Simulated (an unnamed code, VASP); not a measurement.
# SbAs: VASP beside the unnamed code

Aim: how closely do two programs agree when they are given the same cell, functional and k mesh? The cell is taken from a series of runs on this material, whose earlier steps may have relaxed, scaled, displaced or heated it; both programs get it as it stands.

Main program and level: unnamed code; plane waves, with VASP 6.6.1 beside it; RPBE.

**1. The structure**

The structure is trigonal, space group R3m (No. 160). The conventional cell has a = 4.112 Å, b = 4.112 Å, c = 11.646 Å, α = 90.00°, β = 90.00°, γ = 120.00°. Nearest to Sb lie 3 As at 2.76 Å. As has 3 Sb at 2.76 Å nearest. Farther neighbours are not listed.

As a file:

```
Sb As
1.0
     2.05577    1.18690    3.88194
    -2.05577    1.18690    3.88194
     0.00000   -2.37380    3.88194
Sb As
1 1
Direct
  0.22715 0.22715 0.22715
  0.77285 0.77285 0.77285
```

**2. VASP: zone-centre phonons, RPBE**

Second derivatives magnify differences that forces hide, and they need a tight electronic threshold.

Lines of VASP's logs that name or quote its potential files are left out.

INCAR reads:

```
SYSTEM = SbAs
PREC = Accurate
ENCUT = 500
EDIFF = 1E-08
NELM = 120
ISMEAR = 1
SIGMA = 0.2
LREAL = .FALSE.
ALGO = Normal
GGA = RP
NBANDS = 11
LORBIT = 11
LWAVE = .FALSE.
LCHARG = .FALSE.
ISIF = 2
IBRION = 8
LASPH = .TRUE.
GGA_COMPAT = .FALSE.
KPAR = 2
```

POSCAR reads:

```
SbAs
1.0
    2.0557699218      1.1868993177      3.8819351096
   -2.0557699218      1.1868993177      3.8819351096
    0.0000000000     -2.3737986354      3.8819351096
Sb As
1 1
Direct
    0.2271500476      0.2271500476      0.2271500476
    0.7728479524      0.7728479524      0.7728479524
```

KPOINTS reads:

```
Automatic mesh
0
Gamma
15 15 15
0 0 0
```

Potentials, in the order of the species: Sb and As (PBE family, release 64).

Launch:

```sh
$ mpirun -np 2 vasp_std
```

Numbers of over 12 decimals in the logs are rounded to 6 here.

Log:

```text
[banner, memory and clock lines left out]
running    2 mpi-ranks, on    1 nodes
 distrk:  each k-point on    1 cores,    2 groups
 distr:  one band on    1 cores,    1 groups

 POSCAR found type information on POSCAR SbAs
 POSCAR found :  2 types and       2 ions
|                                                                             |
|               ----> ADVICE to this user running VASP <----                  |
|                                                                             |
|     You enforced a specific xc type in the INCAR file but a different       |
|     [... a line on the potential file left out ...]
|     I HOPE YOU KNOW WHAT YOU ARE DOING!                                     |
|                                                                             |

 LDA part: xc-table for (Slater+PW92), standard interpolation
 POSCAR, INCAR and KPOINTS ok, starting setup
 FFT: planning ... GRIDC
 FFT: planning ... GRID_SOFT
 FFT: planning ... GRID
 WAVECAR not read
 entering main loop
       N       E                     dE             d eps       ncg     rms          rms(c)
DAV:   1     0.339304181348E+02    0.33930E+02   -0.37067E+03  7568   0.701E+02
DAV:   2    -0.617536046553E+01   -0.40106E+02   -0.38664E+02 10447   0.110E+02
DAV:   3    -0.814484587375E+01   -0.19695E+01   -0.19584E+01  9331   0.279E+01
DAV:   4    -0.816108172914E+01   -0.16236E-01   -0.16234E-01  8600   0.300E+00
DAV:   5    -0.816124281000E+01   -0.16108E-03   -0.16108E-03  9033   0.323E-01    0.300E+00
DAV:   6    -0.810388748404E+01    0.57355E-01   -0.29057E-01  8024   0.181E+00    0.185E+00
DAV:   7    -0.810642405938E+01   -0.25366E-02   -0.30634E-02  8975   0.969E-01    0.704E-01
DAV:   8    -0.810747991617E+01   -0.10559E-02   -0.44088E-03  8477   0.369E-01    0.954E-02
DAV:   9    -0.810776229665E+01   -0.28238E-03   -0.77855E-04  8802   0.172E-01    0.607E-02
DAV:  10    -0.810782373277E+01   -0.61436E-04   -0.95482E-05  8526   0.613E-02    0.162E-02
DAV:  11    -0.810784232361E+01   -0.18591E-04   -0.45301E-05  8531   0.354E-02    0.442E-03
DAV:  12    -0.810784394769E+01   -0.16241E-05   -0.38008E-06  8861   0.128E-02    0.257E-03
DAV:  13    -0.810784414028E+01   -0.19259E-06   -0.42039E-07  8601   0.427E-03    0.179E-03
DAV:  14    -0.810784440853E+01   -0.26825E-06   -0.51066E-08  8870   0.113E-03    0.359E-04
DAV:  15    -0.810784447343E+01   -0.64898E-07   -0.41417E-09  5209   0.463E-04    0.192E-04
DAV:  16    -0.810784448950E+01   -0.16075E-07   -0.12386E-09  4252   0.249E-04    0.813E-05
DAV:  17    -0.810784448092E+01    0.85823E-08   -0.11962E-10  4027   0.712E-05
   1 F= -.81078445E+01 E0= -.81079144E+01  d E =0.209776E-03
 Linear response reoptimize wavefunctions to high precision
DAV:   1    -0.810784447695E+01    0.39700E-08   -0.34938E-11  4861   0.390E-05
DAV:   2    -0.810784447694E+01    0.10971E-10   -0.37939E-12  3967   0.164E-05
 Linear response DOF=           4
 Linear response progress:
  Degree of freedom:   1/  4
       N       E                     dE             d eps       ncg     rms          rms(c)
RMM:   1    -0.235271244474E-01   -0.23527E-01    0.12459E-02 77504   0.114E+00
RMM:   2    -0.228040035928E-01    0.72312E-03   -0.14512E-03 58241   0.235E-01    0.469E-02
RMM:   3    -0.226977918947E-01    0.10621E-03   -0.26183E-05 63101   0.373E-02    0.283E-02
RMM:   4    -0.225842874549E-01    0.11350E-03   -0.15959E-05 61355   0.268E-02    0.266E-03
RMM:   5    -0.225917359143E-01   -0.74485E-05   -0.16294E-06 64342   0.417E-03    0.930E-04
RMM:   6    -0.225940642809E-01   -0.23284E-05   -0.41835E-07 63649   0.138E-03    0.370E-04
RMM:   7    -0.225932183489E-01    0.84593E-06    0.73498E-08 63675   0.732E-04    0.572E-05
RMM:   8    -0.225930746535E-01    0.14370E-06    0.63815E-09 66256   0.120E-04    0.234E-05
RMM:   9    -0.225929665195E-01    0.10813E-06    0.42536E-11 64793   0.512E-05    0.549E-06
RMM:  10    -0.225929646519E-01    0.18676E-08    0.15987E-09 67665   0.120E-05    0.150E-06
 first order change of Fermi-energy   0.21548E-04
 force on displaced ion       1 direction 1 :  -3.797  -0.005  -0.000
 Linear response progress:
  Degree of freedom:   2/  4
       N       E                     dE             d eps       ncg     rms          rms(c)
RMM:   1    -0.261911724916E-01   -0.26191E-01    0.81458E-03 15088   0.116E+00
RMM:   2    -0.248276910913E-01    0.13635E-02   -0.13071E-03 11832   0.227E-01    0.566E-02
RMM:   3    -0.245266451171E-01    0.30105E-03   -0.66195E-05 12740   0.464E-02    0.353E-02
RMM:   4    -0.242638641882E-01    0.26278E-03   -0.59450E-05 12357   0.379E-02    0.112E-02
RMM:   5    -0.242482116257E-01    0.15653E-04   -0.14962E-06 12932   0.782E-03    0.496E-03
RMM:   6    -0.242445187194E-01    0.36929E-05   -0.31360E-07 12726   0.323E-03    0.619E-04
RMM:   7    -0.242442186919E-01    0.30003E-06    0.10916E-08 13124   0.701E-04    0.350E-04
RMM:   8    -0.242437957569E-01    0.42294E-06    0.41179E-09 12695   0.466E-04    0.122E-04
RMM:   9    -0.242436563393E-01    0.13942E-06   -0.75695E-10 13183   0.146E-04    0.474E-05
RMM:  10    -0.242436208170E-01    0.35522E-07   -0.31023E-11 13272   0.427E-05    0.153E-05
RMM:  11    -0.242436386327E-01   -0.17816E-07   -0.13017E-10 13248   0.193E-05    0.322E-06
RMM:  12    -0.242436431103E-01   -0.44776E-08   -0.30781E-11 12349   0.346E-06    0.706E-07
 first order change of Fermi-energy  -0.47624E+00
 force on displaced ion       1 direction 3 :   0.000  -0.000  -6.525
 Linear response progress:
  Degree of freedom:   3/  4
       N       E                     dE             d eps       ncg     rms          rms(c)
RMM:   1    -0.422652281785E-01   -0.42265E-01    0.62232E-02 86868   0.113E+00
RMM:   2    -0.420419180742E-01    0.22331E-03   -0.13457E-03 58754   0.223E-01    0.560E-02
RMM:   3    -0.421000700450E-01   -0.58152E-04   -0.23087E-05 63850   0.341E-02    0.329E-02
RMM:   4    -0.422540586885E-01   -0.15399E-03   -0.93444E-06 63231   0.279E-02    0.323E-03
RMM:   5    -0.422651929189E-01   -0.11134E-04    0.67549E-07 65264   0.466E-03    0.127E-03
RMM:   6    -0.422615333595E-01    0.36596E-05    0.57246E-08 65347   0.117E-03    0.339E-04
RMM:   7    -0.422614987049E-01    0.34655E-07   -0.79423E-08 65247   0.602E-04    0.500E-05
RMM:   8    -0.422615299049E-01   -0.31200E-07   -0.42699E-08 67115   0.101E-04    0.232E-05
RMM:   9    -0.422616317831E-01   -0.10188E-06   -0.14507E-09 65033   0.643E-05    0.417E-06
RMM:  10    -0.422616150841E-01    0.16699E-07   -0.74536E-11 69556   0.796E-06    0.167E-06
RMM:  11    -0.422616161435E-01   -0.10594E-08   -0.14800E-09 60053   0.506E-06    0.498E-07
 first order change of Fermi-energy  -0.57839E-04
 force on displaced ion       2 direction 1 :  -3.797  -0.005  -0.001
 Linear response progress:
  Degree of freedom:   4/  4
       N       E                     dE             d eps       ncg     rms          rms(c)
RMM:   1    -0.446075911664E-01   -0.44608E-01    0.57089E-02 16591   0.112E+00
RMM:   2    -0.435975241993E-01    0.10101E-02   -0.13997E-03 11705   0.220E-01    0.588E-02
RMM:   3    -0.434679260615E-01    0.12960E-03   -0.50051E-05 13061   0.412E-02    0.354E-02
RMM:   4    -0.434208506730E-01    0.47075E-04   -0.40433E-05 12903   0.350E-02    0.999E-03
RMM:   5    -0.434587214343E-01   -0.37871E-04   -0.12672E-06 13133   0.780E-03    0.182E-03
RMM:   6    -0.434597579409E-01   -0.10365E-05   -0.36238E-08 13412   0.132E-03    0.654E-04
RMM:   7    -0.434574730879E-01    0.22849E-05   -0.20812E-08 13202   0.736E-04    0.121E-04
RMM:   8    -0.434577011483E-01   -0.22806E-06   -0.21843E-09 13529   0.199E-04    0.742E-05
RMM:   9    -0.434577961229E-01   -0.94975E-07   -0.13147E-09 13097   0.143E-04    0.114E-05
RMM:  10    -0.434577885082E-01    0.76147E-08   -0.25152E-10 13741   0.293E-05    0.478E-06
 first order change of Fermi-energy   0.47683E+00
 force on displaced ion       2 direction 3 :   0.000  -0.000  -6.522
 Linear response finished
```

From OUTCAR (step 2):

```text
ion  position               nearest neighbor table
   1  0.227  0.227  0.227-   2 2.76   2 2.76   2 2.76
   2  0.773  0.773  0.773-   1 2.76   1 2.76   1 2.76

  LATTYP: Found a trigonal (rhomboedric) cell.
 ALAT       =     4.5502022105
 COS(alpha) =     0.5917580624

 Subroutine GETGRP returns: Found  6 space group operations
 (whereof  6 operations were pure point group operations)

The static configuration has the point symmetry C_3v.

 Found    344 irreducible k-points:

   k-points           NKPTS =    344   k-points in BZ     NKDIM =    344   number of bands    NBANDS=     11

   dimension x,y,z NGX =    36 NGY =   36 NGZ =   36
   dimension x,y,z NGXF=    72 NGYF=   72 NGZF=   72

   ENCUT  =  500.0 eV  36.75 Ry    6.06 a.u.   8.30  8.30  8.30*2*pi/ulx,y,z

   NELECT =      10.0000    total number of electrons

 k-points in reciprocal lattice and weights: Automatic mesh
   0.00000000  0.00000000  0.00000000       0.000
   0.06666667  0.00000000  0.00000000       0.002
   0.13333333  0.00000000  0.00000000       0.002
   0.20000000  0.00000000  0.00000000       0.002
   0.26666667  0.00000000  0.00000000       0.002
   0.33333333  0.00000000  0.00000000       0.002
   0.40000000  0.00000000  0.00000000       0.002
   0.46666667  0.00000000  0.00000000       0.002
   0.06666667  0.06666667  0.00000000       0.002
[...]
0.46666667  0.46666667  0.46666667       0.001
  -0.46666667  0.46666667  0.46666667       0.002

 average (electrostatic) potential at core
       1 -87.8355       2 -49.6481

  Total        0.0171915      0.0171915      0.0045154     -0.0000000      0.0000000      0.0000000
  in kB        0.4846582      0.4846582      0.1272970     -0.0000000      0.0000000      0.0000000
  external PRESSURE =       0.3655378 kB  Pullay stress =       0.0000000 kB

  energy-cutoff  :      500.00
  volume of cell :       56.83
      direct lattice vectors                 reciprocal lattice vectors
     2.055769922  1.186899318  3.881935110     0.243217879  0.140421908  0.085867827
    -2.055769922  1.186899318  3.881935110    -0.243217879  0.140421908  0.085867827
     0.000000000 -2.373798635  3.881935110     0.000000000 -0.280843816  0.085867827

 POSITION                                       TOTAL-FORCE (eV/Angst)
 -----------------------------------------------------------------------------------
      0.00000      0.00000      2.64535         0.000000      0.000000      0.032589
      0.00000      0.00000      9.00044         0.000000     -0.000000     -0.032589
 -----------------------------------------------------------------------------------
    total drift:                                0.000000      0.000000     -0.000477

 Eigenvectors and eigenvalues of the dynamical matrix
 ----------------------------------------------------

   1 f  =    5.862920 THz    36.837812 2PiTHz  195.565955 cm-1    24.247077 meV
             X         Y         Z           dx          dy          dz
      0.000000  0.000000  2.645345    -0.000000   -0.000000   -0.617293
      0.000000  0.000000  9.000437     0.000000    0.000000    0.786734

   2 f  =    4.471354 THz    28.094348 2PiTHz  149.148328 cm-1    18.492028 meV
             X         Y         Z           dx          dy          dz
      0.000000  0.000000  2.645345     0.617202    0.000002   -0.000000
      0.000000  0.000000  9.000437    -0.786805   -0.000002    0.000000

   3 f  =    4.471354 THz    28.094348 2PiTHz  149.148328 cm-1    18.492028 meV
             X         Y         Z           dx          dy          dz
      0.000000  0.000000  2.645345     0.000002   -0.617202   -0.000000
      0.000000  0.000000  9.000437    -0.000002    0.786805   -0.000000

   4 f/i=    0.000051 THz     0.000318 2PiTHz    0.001686 cm-1     0.000209 meV
             X         Y         Z           dx          dy          dz
      0.000000  0.000000  2.645345    -0.349456    0.704942   -0.000000
      0.000000  0.000000  9.000437    -0.274127    0.552985   -0.000000

   5 f/i=    0.000051 THz     0.000318 2PiTHz    0.001686 cm-1     0.000209 meV
             X         Y         Z           dx          dy          dz
      0.000000  0.000000  2.645345    -0.704942   -0.349456    0.000000
      0.000000  0.000000  9.000437    -0.552985   -0.274127    0.000000

   6 f/i=    0.000612 THz     0.003846 2PiTHz    0.020416 cm-1     0.002531 meV
             X         Y         Z           dx          dy          dz
      0.000000  0.000000  2.645345     0.000000    0.000000    0.786734
      0.000000  0.000000  9.000437     0.000000    0.000000    0.617293

 ELASTIC MODULI CONTR FROM IONIC RELAXATION (kBar)
 Direction    XX          YY          ZZ          XY          YZ          ZX
 --------------------------------------------------------------------------------
 XX        -157.2714    -60.7958   -191.4142     -0.0000    119.7083      0.0000
 YY         -60.7958   -157.2714   -191.4142      0.0000   -119.7083     -0.0000
 ZZ        -191.4142   -191.4142   -336.0375      0.0000     -0.0000     -0.0000
 XY          -0.0000      0.0000      0.0000    -48.2378      0.0000    118.1769
 YZ         119.7083   -119.7083     -0.0000      0.0000   -297.0716     -0.0000
 ZX           0.0000     -0.0000     -0.0000    118.1769     -0.0000   -289.5196
 --------------------------------------------------------------------------------
```

[end of part 1 of 2]

[Lines on the potential files, build, host, timing and source positions are cut from VASP's logs without a mark.]

[Logs are printed without paths, hosts, clocks, repeated set-up lines and the standing remarks that a program may print on its own settings, such as how far it seeks lower states.]

[Hosts, paths, dates, database ids (printed as entryN), source tags and the programs' standing remarks are cut or masked in the printed files.]

[VASP runs that did not converge can be left out without a line of their own.]
